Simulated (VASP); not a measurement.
# Zn2SeS (P-4m2) in VASP: a series of runs

Zn2SeS is run at these levels: r2SCAN, LDA; tasks: single point.

All numbers are computed with VASP 6.6.1; they aren't measurements. Logs are shortened: lines on timing, memory, paths and dates and some standing lists are left out, and cuts for length are marked.

**1. The cell of the first run**

It takes space group P-4m2 (No. 115, tetragonal). The conventional cell has a = 3.909 Å, b = 3.909 Å, c = 5.522 Å, α = 90.00°, β = 90.00°, γ = 90.00°. Zn (site symmetry 2mm) has 2 S at 2.35 Å and 2 Se at 2.44 Å within 3.1 Å. Within 3.2 Å of Se (site symmetry -4m2) lie 4 Zn at 2.44 Å. S (site symmetry -4m2) has 4 Zn at 2.35 Å within 3.1 Å.

**2. Single point, r2SCAN**

Input file POSCAR:

```
Zn2SeS
1.0
    3.9092870000      0.0000000000      0.0000000000
    0.0000000000      3.9092870000      0.0000000000
    0.0000000000      0.0000000000      5.5221150000
Zn Se S
2 1 1
Direct
    0.5000000000      0.0000000000      0.7630640000
    0.0000000000      0.5000000000      0.2369360000
    0.0000000000      0.0000000000      0.5000000000
    0.5000000000      0.5000000000      0.0000000000
```

Input file INCAR.step1:

```
SYSTEM = Zn2SeS
PREC = Accurate
ENCUT = 550
ISMEAR = 0
SIGMA = 0.01
LREAL = .False.
LASPH = .True.
NELM = 120
NBANDS = 26
GGA = PE
ALGO = Normal
EDIFF = 1E-5
LWAVE = .True.
LCHARG = .False.
GGA_COMPAT = .False.
```

Input file INCAR.step2:

```
SYSTEM = Zn2SeS
PREC = Accurate
ENCUT = 550
EDIFF = 1E-6
ISMEAR = 0
SIGMA = 0.01
LREAL = .False.
LASPH = .True.
NELM = 120
ALGO = Normal
ISIF = 2
LWAVE = .False.
LCHARG = .True.
METAGGA = R2SCAN
LMIXTAU = .True.
LELF = .True.
LVHAR = .True.
NBANDS = 26
ISTART = 1
GGA_COMPAT = .False.
```

Input file KPOINTS:

```
Automatic mesh
0
Gamma
  4 4 2
  0 0 0
```

Potentials or basis: VASP PAW PBE potentials, release 64 (Zn, Se, S).

Launch:

```console
cat potpaw_PBE.64/Zn/POTCAR potpaw_PBE.64/Se/POTCAR potpaw_PBE.64/S/POTCAR > POTCAR
cp INCAR.step1 INCAR
mpirun -np 1 vasp_std > vasp.out
cp INCAR.step2 INCAR
mpirun -np 1 vasp_std > vasp.out
```

OUTCAR:

```text
SYSTEM = Zn2SeS
   PREC = Accurate
   ENCUT = 550
   EDIFF = 1E-6
   ISMEAR = 0
   LREAL = .False.
   LASPH = .True.
   NELM = 120
   ISIF = 2
   METAGGA = R2SCAN
   ISTART = 1

 ion  position               nearest neighbor table
   1  0.500  0.000  0.763-   4 2.35   4 2.35   3 2.44   3 2.44
   2  0.000  0.500  0.237-   4 2.35   4 2.35   3 2.44   3 2.44
   3  0.000  0.000  0.500-   1 2.44   2 2.44   2 2.44   1 2.44
   4  0.500  0.500  0.000-   1 2.35   2 2.35   1 2.35   2 2.35

  LATTYP: Found a simple tetragonal cell.
 ALAT       =     3.9092870000
 C/A-ratio  =     1.4125632117

  Lattice vectors:

 A1 = (   3.9092870000,   0.0000000000,   0.0000000000)
 A2 = (   0.0000000000,   3.9092870000,   0.0000000000)
 A3 = (   0.0000000000,   0.0000000000,   5.5221150000)

Analysis of symmetry for initial positions (statically):
=====================================================================
 Subroutine PRICEL returns:
 Original cell was already a primitive cell.

 Routine SETGRP: Setting up the symmetry group for a
 simple tetragonal supercell.

 Subroutine GETGRP returns: Found  8 space group operations
 (whereof  8 operations were pure point group operations)
 out of a pool of 16 trial point group operations.

The static configuration has the point symmetry D_2d.

Analysis of symmetry for dynamics (positions and initial velocities):
=====================================================================
 Subroutine PRICEL returns:
 Original cell was already a primitive cell.

 Routine SETGRP: Setting up the symmetry group for a
 simple tetragonal supercell.

 Subroutine GETGRP returns: Found  8 space group operations
 (whereof  8 operations were pure point group operations)
 out of a pool of 16 trial point group operations.

The dynamic configuration has the point symmetry D_2d.

 Subroutine INISYM returns: Found  8 space group operations
 (whereof  8 operations are pure point group operations),
 and found     1 'primitive' translations

----------------------------------------------------------------------------------------

                                     Primitive cell

  volume of cell :      84.3919

  direct lattice vectors                    reciprocal lattice vectors
     3.909287000  0.000000000  0.000000000     0.255801122  0.000000000  0.000000000
     0.000000000  3.909287000  0.000000000     0.000000000  0.255801122  0.000000000
     0.000000000  0.000000000  5.522115000     0.000000000  0.000000000  0.181090035

  length of vectors
     3.909287000  3.909287000  5.522115000     0.255801122  0.255801122  0.181090035

  position of ions in fractional coordinates (direct lattice)
     0.500000000  0.000000000  0.763064000
     0.000000000  0.500000000  0.236936000
     0.000000000  0.000000000  0.500000000
     0.500000000  0.500000000  0.000000000

  ion indices of the primitive-cell ions
   primitive index   ion index
                 1           1
                 2           2
                 3           3
                 4           4

----------------------------------------------------------------------------------------

 KPOINTS: Automatic mesh

Automatic generation of k-mesh.
 Grid dimensions read from file:
 generate k-points for:    4    4    2

 Generating k-lattice:

  Cartesian coordinates                     Fractional coordinates (reciprocal lattice)
     0.063950280  0.000000000  0.000000000     0.250000000  0.000000000  0.000000000
     0.000000000  0.063950280  0.000000000     0.000000000  0.250000000  0.000000000
     0.000000000  0.000000000  0.090545018     0.000000000  0.000000000  0.500000000

  Length of vectors
     0.063950280  0.063950280  0.090545018

  Shift w.r.t. Gamma in fractional coordinates (k-lattice)
     0.000000000  0.000000000  0.000000000

 Subroutine IBZKPT returns following result:
 ===========================================

 Found     12 irreducible k-points:

 Following reciprocal coordinates:
            Coordinates               Weight
  0.000000  0.000000  0.000000      1.000000
  0.250000  0.000000  0.000000      4.000000
  0.500000  0.000000  0.000000      2.000000
  0.250000  0.250000  0.000000      4.000000
  0.500000  0.250000  0.000000      4.000000
  0.500000  0.500000  0.000000      1.000000
  0.000000  0.000000  0.500000      1.000000
  0.250000  0.000000  0.500000      4.000000
  0.500000  0.000000  0.500000      2.000000
  0.250000  0.250000  0.500000      4.000000
  0.500000  0.250000  0.500000      4.000000
  0.500000  0.500000  0.500000      1.000000
   k-points           NKPTS =     12   k-points in BZ     NKDIM =     12   number of bands    NBANDS=     26
   number of dos      NEDOS =    301   number of ions     NIONS =      4
   total plane-waves  NPLWV =  37800
   dimension x,y,z NGX =    30 NGY =   30 NGZ =   42
   dimension x,y,z NGXF=    60 NGYF=   60 NGZF=   84
   ions per type =               2   1   1
   NGX,Y,Z   is equivalent  to a cutoff of  12.76, 12.76, 12.64 a.u.
   NGXF,Y,Z  is equivalent  to a cutoff of  25.52, 25.52, 25.29 a.u.
 SYSTEM =  Zn2SeS
   PREC   = accura    normal or accurate (medium, high low for compatibility)
   ISTART =      1    job   : 0-new  1-cont  2-samecut
   ICHARG =      0    charge: 1-file 2-atom 10-const
   ISPIN  =      1    spin polarized calculation?
   LNONCOLLINEAR =      F non collinear calculations
   LSORBIT =      F    spin-orbit coupling
   LASPH  =      T    aspherical Exc in radial PAW
   ENCUT  =  550.0 eV  40.42 Ry    6.36 a.u.   7.48  7.48 10.56*2*pi/ulx,y,z
   NELM   =    120;   NELMIN=  2; NELMDL=  0     # of ELM steps
   EDIFF  = 0.1E-05   stopping-criterion for ELM
   LREAL  =      F    real-space projection
   EDIFFG = 0.1E-04   stopping-criterion for IOM
   NSW    =      0    number of steps for IOM
   IBRION =     -1    ionic relax: 0-MD 1-quasi-New 2-CG
   NFREE  =      0    steps in history (QN), initial steepest desc. (CG)
   ISIF   =      2    stress and relaxation
   ISYM   =      2    0-nonsym 1-usesym 2-fastsym
   POTIM  = 0.5000    time-step for ionic-motion
   TEBEG  =    0.0;   TEEND  =   0.0 temperature during run
   PSTRESS=    0.0 pullay stress
   NELECT =      36.0000    total number of electrons
   NUPDOWN=      -1.0000    fix difference up-down
   EMIN   =  10.00;   EMAX   =-10.00  energy-range for DOS
   EFERMI =   0.00;   METHOD = LEGACY
   ISMEAR =     0;   SIGMA  =   0.01  broadening in eV -4-tet -1-fermi 0-gaus
   EFERMI_NEDOS =   21; number of points for ismear=-14 and -15
   IALGO  =     38    algorithm
   IMIX   =      4    mixing-type and parameters
     AMIX     =   0.40;   BMIX     =  1.00
     AMIX_MAG =   1.60;   BMIX_MAG =  1.00
  volume/ion in A,a.u.               =      21.10       142.38
  Fermi-wavevector in a.u.,A,eV,Ry     =   1.232373  2.328847 20.663753  1.518743
  Thomas-Fermi vector in A             =   2.367146
   LORBIT       =      0    0 simple, 1 ext, 2 COOP (PROOUT), +10 PAW based schemes
   METAGGA = R2SCAN    functional components
   LHFCALC =     F    Hartree Fock is set to
   AEXX    =    0.0000 exact exchange contribution
   IVDW    =     0    specifies the selected vdW correction
   LEPSILON=     F    determine dielectric tensor
   LRPA    =     F    only Hartree local field effects (RPA)
 non-spin polarized calculation
 Gauss-broadening in eV      SIGMA  =   0.01
  energy-cutoff  :      550.00
  volume of cell :       84.39
 maximum number of plane-waves:      2494
 NGX is ok and might be reduce to    30
   NGX = 15   NGY = 15   NGZ = 21

 number of electron      35.9999971 magnetization

 Free energy of the ion-electron system (eV)
  ---------------------------------------------------
  ext. energy  EPLUGINS =         0.00000000
  ---------------------------------------------------
  free energy    TOTEN  =       -43.69486557 eV

  energy without entropy =      -43.69486557  energy(sigma->0) =      -43.69486557

 E-fermi :   1.7701     XC(G=0): -10.1221

 val. band max:        1.6593432270   @ k =   0.0000   0.0000   0.0000
 cond. band min:       3.8260161845   @ k =   0.0000   0.0000   0.0000
 fundamental gap:      2.1666729575
 Fermi energy:         1.7701213805

 k-point     1 :       0.0000    0.0000    0.0000
  band No.  band energies     occupation
      1     -12.1207      2.00000
      2     -10.9248      2.00000
      3      -5.0484      2.00000
      4      -5.0306      2.00000
      5      -5.0306      2.00000
      6      -4.9689      2.00000
[... 18 lines left out ...]
     25      13.0948      0.00000
     26      13.2955      0.00000

 k-point     2 :       0.2500    0.0000    0.0000
  band No.  band energies     occupation
      1     -11.8358      2.00000
      2     -10.9455      2.00000
      3      -5.0087      2.00000
      4      -4.9914      2.00000
      5      -4.9700      2.00000
      6      -4.9123      2.00000
[... 18 lines left out ...]
     25      11.4513      0.00000
     26      11.5641      0.00000

 k-point     3 :       0.5000    0.0000    0.0000
  band No.  band energies     occupation
      1     -11.3230      2.00000
      2     -11.1803      2.00000
      3      -4.9295      2.00000
      4      -4.9008      2.00000
      5      -4.8992      2.00000
      6      -4.8337      2.00000
[... 18 lines left out ...]
     25       9.6371      0.00000
     26       9.8493      0.00000

 k-point     4 :       0.2500    0.2500    0.0000
  band No.  band energies     occupation
      1     -11.5824      2.00000
      2     -10.9135      2.00000
      3      -5.0505      2.00000
      4      -4.9124      2.00000
      5      -4.8873      2.00000
      6      -4.8697      2.00000
[... 18 lines left out ...]
     25      10.5042      0.00000
     26      10.7143      0.00000

 k-point     5 :       0.5000    0.2500    0.0000
  band No.  band energies     occupation
      1     -11.1757      2.00000
      2     -11.0155      2.00000
      3      -4.9723      2.00000
      4      -4.9379      2.00000
      5      -4.8062      2.00000
      6      -4.7943      2.00000
[... 18 lines left out ...]
     25      12.2604      0.00000
     26      12.3017      0.00000

 k-point     6 :       0.5000    0.5000    0.0000
  band No.  band energies     occupation
      1     -11.0167      2.00000
      2     -10.8355      2.00000
      3      -5.0009      2.00000
      4      -5.0009      2.00000
      5      -4.7284      2.00000
      6      -4.7097      2.00000
[... 18 lines left out ...]
     25      13.5709      0.00000
     26      14.4434      0.00000

 k-point     7 :       0.0000    0.0000    0.5000
  band No.  band energies     occupation
      1     -11.6329      2.00000
      2     -11.5166      2.00000
      3      -5.0709      2.00000
      4      -5.0169      2.00000
      5      -4.9343      2.00000
      6      -4.9343      2.00000
[... 18 lines left out ...]
     25      10.5113      0.00000
     26      10.5117      0.00000

 k-point     8 :       0.2500    0.0000    0.5000
  band No.  band energies     occupation
      1     -11.4745      2.00000
      2     -11.3436      2.00000
      3      -4.9607      2.00000
      4      -4.9450      2.00000
      5      -4.9422      2.00000
      6      -4.8609      2.00000
[... 18 lines left out ...]
     25       9.6583      0.00000
     26       9.7901      0.00000

 k-point     9 :       0.5000    0.0000    0.5000
  band No.  band energies     occupation
      1     -11.3023      2.00000
      2     -11.1538      2.00000
      3      -4.9572      2.00000
      4      -4.9198      2.00000
      5      -4.9089      2.00000
      6      -4.8764      2.00000
[... 18 lines left out ...]
     25      10.4865      0.00000
     26      11.2488      0.00000

 k-point    10 :       0.2500    0.2500    0.5000
  band No.  band energies     occupation
      1     -11.3243      2.00000
      2     -11.1782      2.00000
      3      -4.9345      2.00000
      4      -4.9106      2.00000
      5      -4.8777      2.00000
      6      -4.8635      2.00000
[... 18 lines left out ...]
     25       9.7414      0.00000
     26       9.8417      0.00000

 k-point    11 :       0.5000    0.2500    0.5000
  band No.  band energies     occupation
      1     -11.1621      2.00000
      2     -10.9979      2.00000
      3      -4.9332      2.00000
      4      -4.8810      2.00000
      5      -4.8644      2.00000
      6      -4.8255      2.00000
[... 18 lines left out ...]
     25      11.0435      0.00000
     26      11.0993      0.00000

 k-point    12 :       0.5000    0.5000    0.5000
  band No.  band energies     occupation
      1     -11.0115      2.00000
      2     -10.8291      2.00000
      3      -4.8953      2.00000
      4      -4.8953      2.00000
      5      -4.7878      2.00000
      6      -4.7288      2.00000
[... 18 lines left out ...]
     25      10.0917      0.00000
     26      10.0917      0.00000

------------------------ aborting loop because EDIFF is reached ----------------------------------------

  FORCE on cell =-STRESS in cart. coord.  units (eV):
  Direction    XX          YY          ZZ          XY          YZ          ZX
  --------------------------------------------------------------------------------------
  -------------------------------------------------------------------------------------
  Total        0.1297911      0.1297911     -0.0531793      0.0000000      0.0000000     -0.0000000
  in kB        2.4640817      2.4640817     -1.0096086      0.0000000      0.0000000     -0.0000000
  external PRESSURE =       1.3061849 kB  Pullay stress =       0.0000000 kB

 VOLUME and BASIS-vectors are now :
 -----------------------------------------------------------------------------
  energy-cutoff  :      550.00
  volume of cell :       84.39
      direct lattice vectors                 reciprocal lattice vectors
     3.909287000  0.000000000  0.000000000     0.255801122  0.000000000  0.000000000
     0.000000000  3.909287000  0.000000000     0.000000000  0.255801122  0.000000000
     0.000000000  0.000000000  5.522115000     0.000000000  0.000000000  0.181090035

 POSITION                                       TOTAL-FORCE (eV/Angst)
 -----------------------------------------------------------------------------------
      1.95464      0.00000      4.21373        -0.000000     -0.000000      0.008291
      0.00000      1.95464      1.30839         0.000000     -0.000000     -0.008291
      0.00000      0.00000      2.76106         0.000000     -0.000000      0.000000
      1.95464      1.95464      0.00000         0.000000      0.000000      0.000000
 -----------------------------------------------------------------------------------
    total drift:                                0.000000      0.000000     -0.000000

  FREE ENERGIE OF THE ION-ELECTRON SYSTEM (eV)
  ---------------------------------------------------
  free  energy   TOTEN  =       -43.6948655670 eV

  energy  without entropy=      -43.6948655670  energy(sigma->0) =      -43.69486557
```

Wall time 81 s (1 thread of Intel Xeon (Emerald Rapids), shared host); peak memory 0.21 GiB.

What came out:

* Free energy: -43.6949 eV
* Pressure: 0.1 GPa
* Largest force: 0.008 eV/Å
* Band gap on the k mesh: 2.17 eV

Forces in eV/Å, atoms in the order of the input:
```
Zn   0.000  0.000  0.008
Zn   0.000  0.000 -0.008
Se   0.000  0.000  0.000
S    0.000  0.000  0.000
```

Caveat: the k points lie up to 0.57 Å⁻¹ apart; the PAW data sets were made with another functional, which shifts forces and pressure a little.

(Part 1 of 2 ends here.)
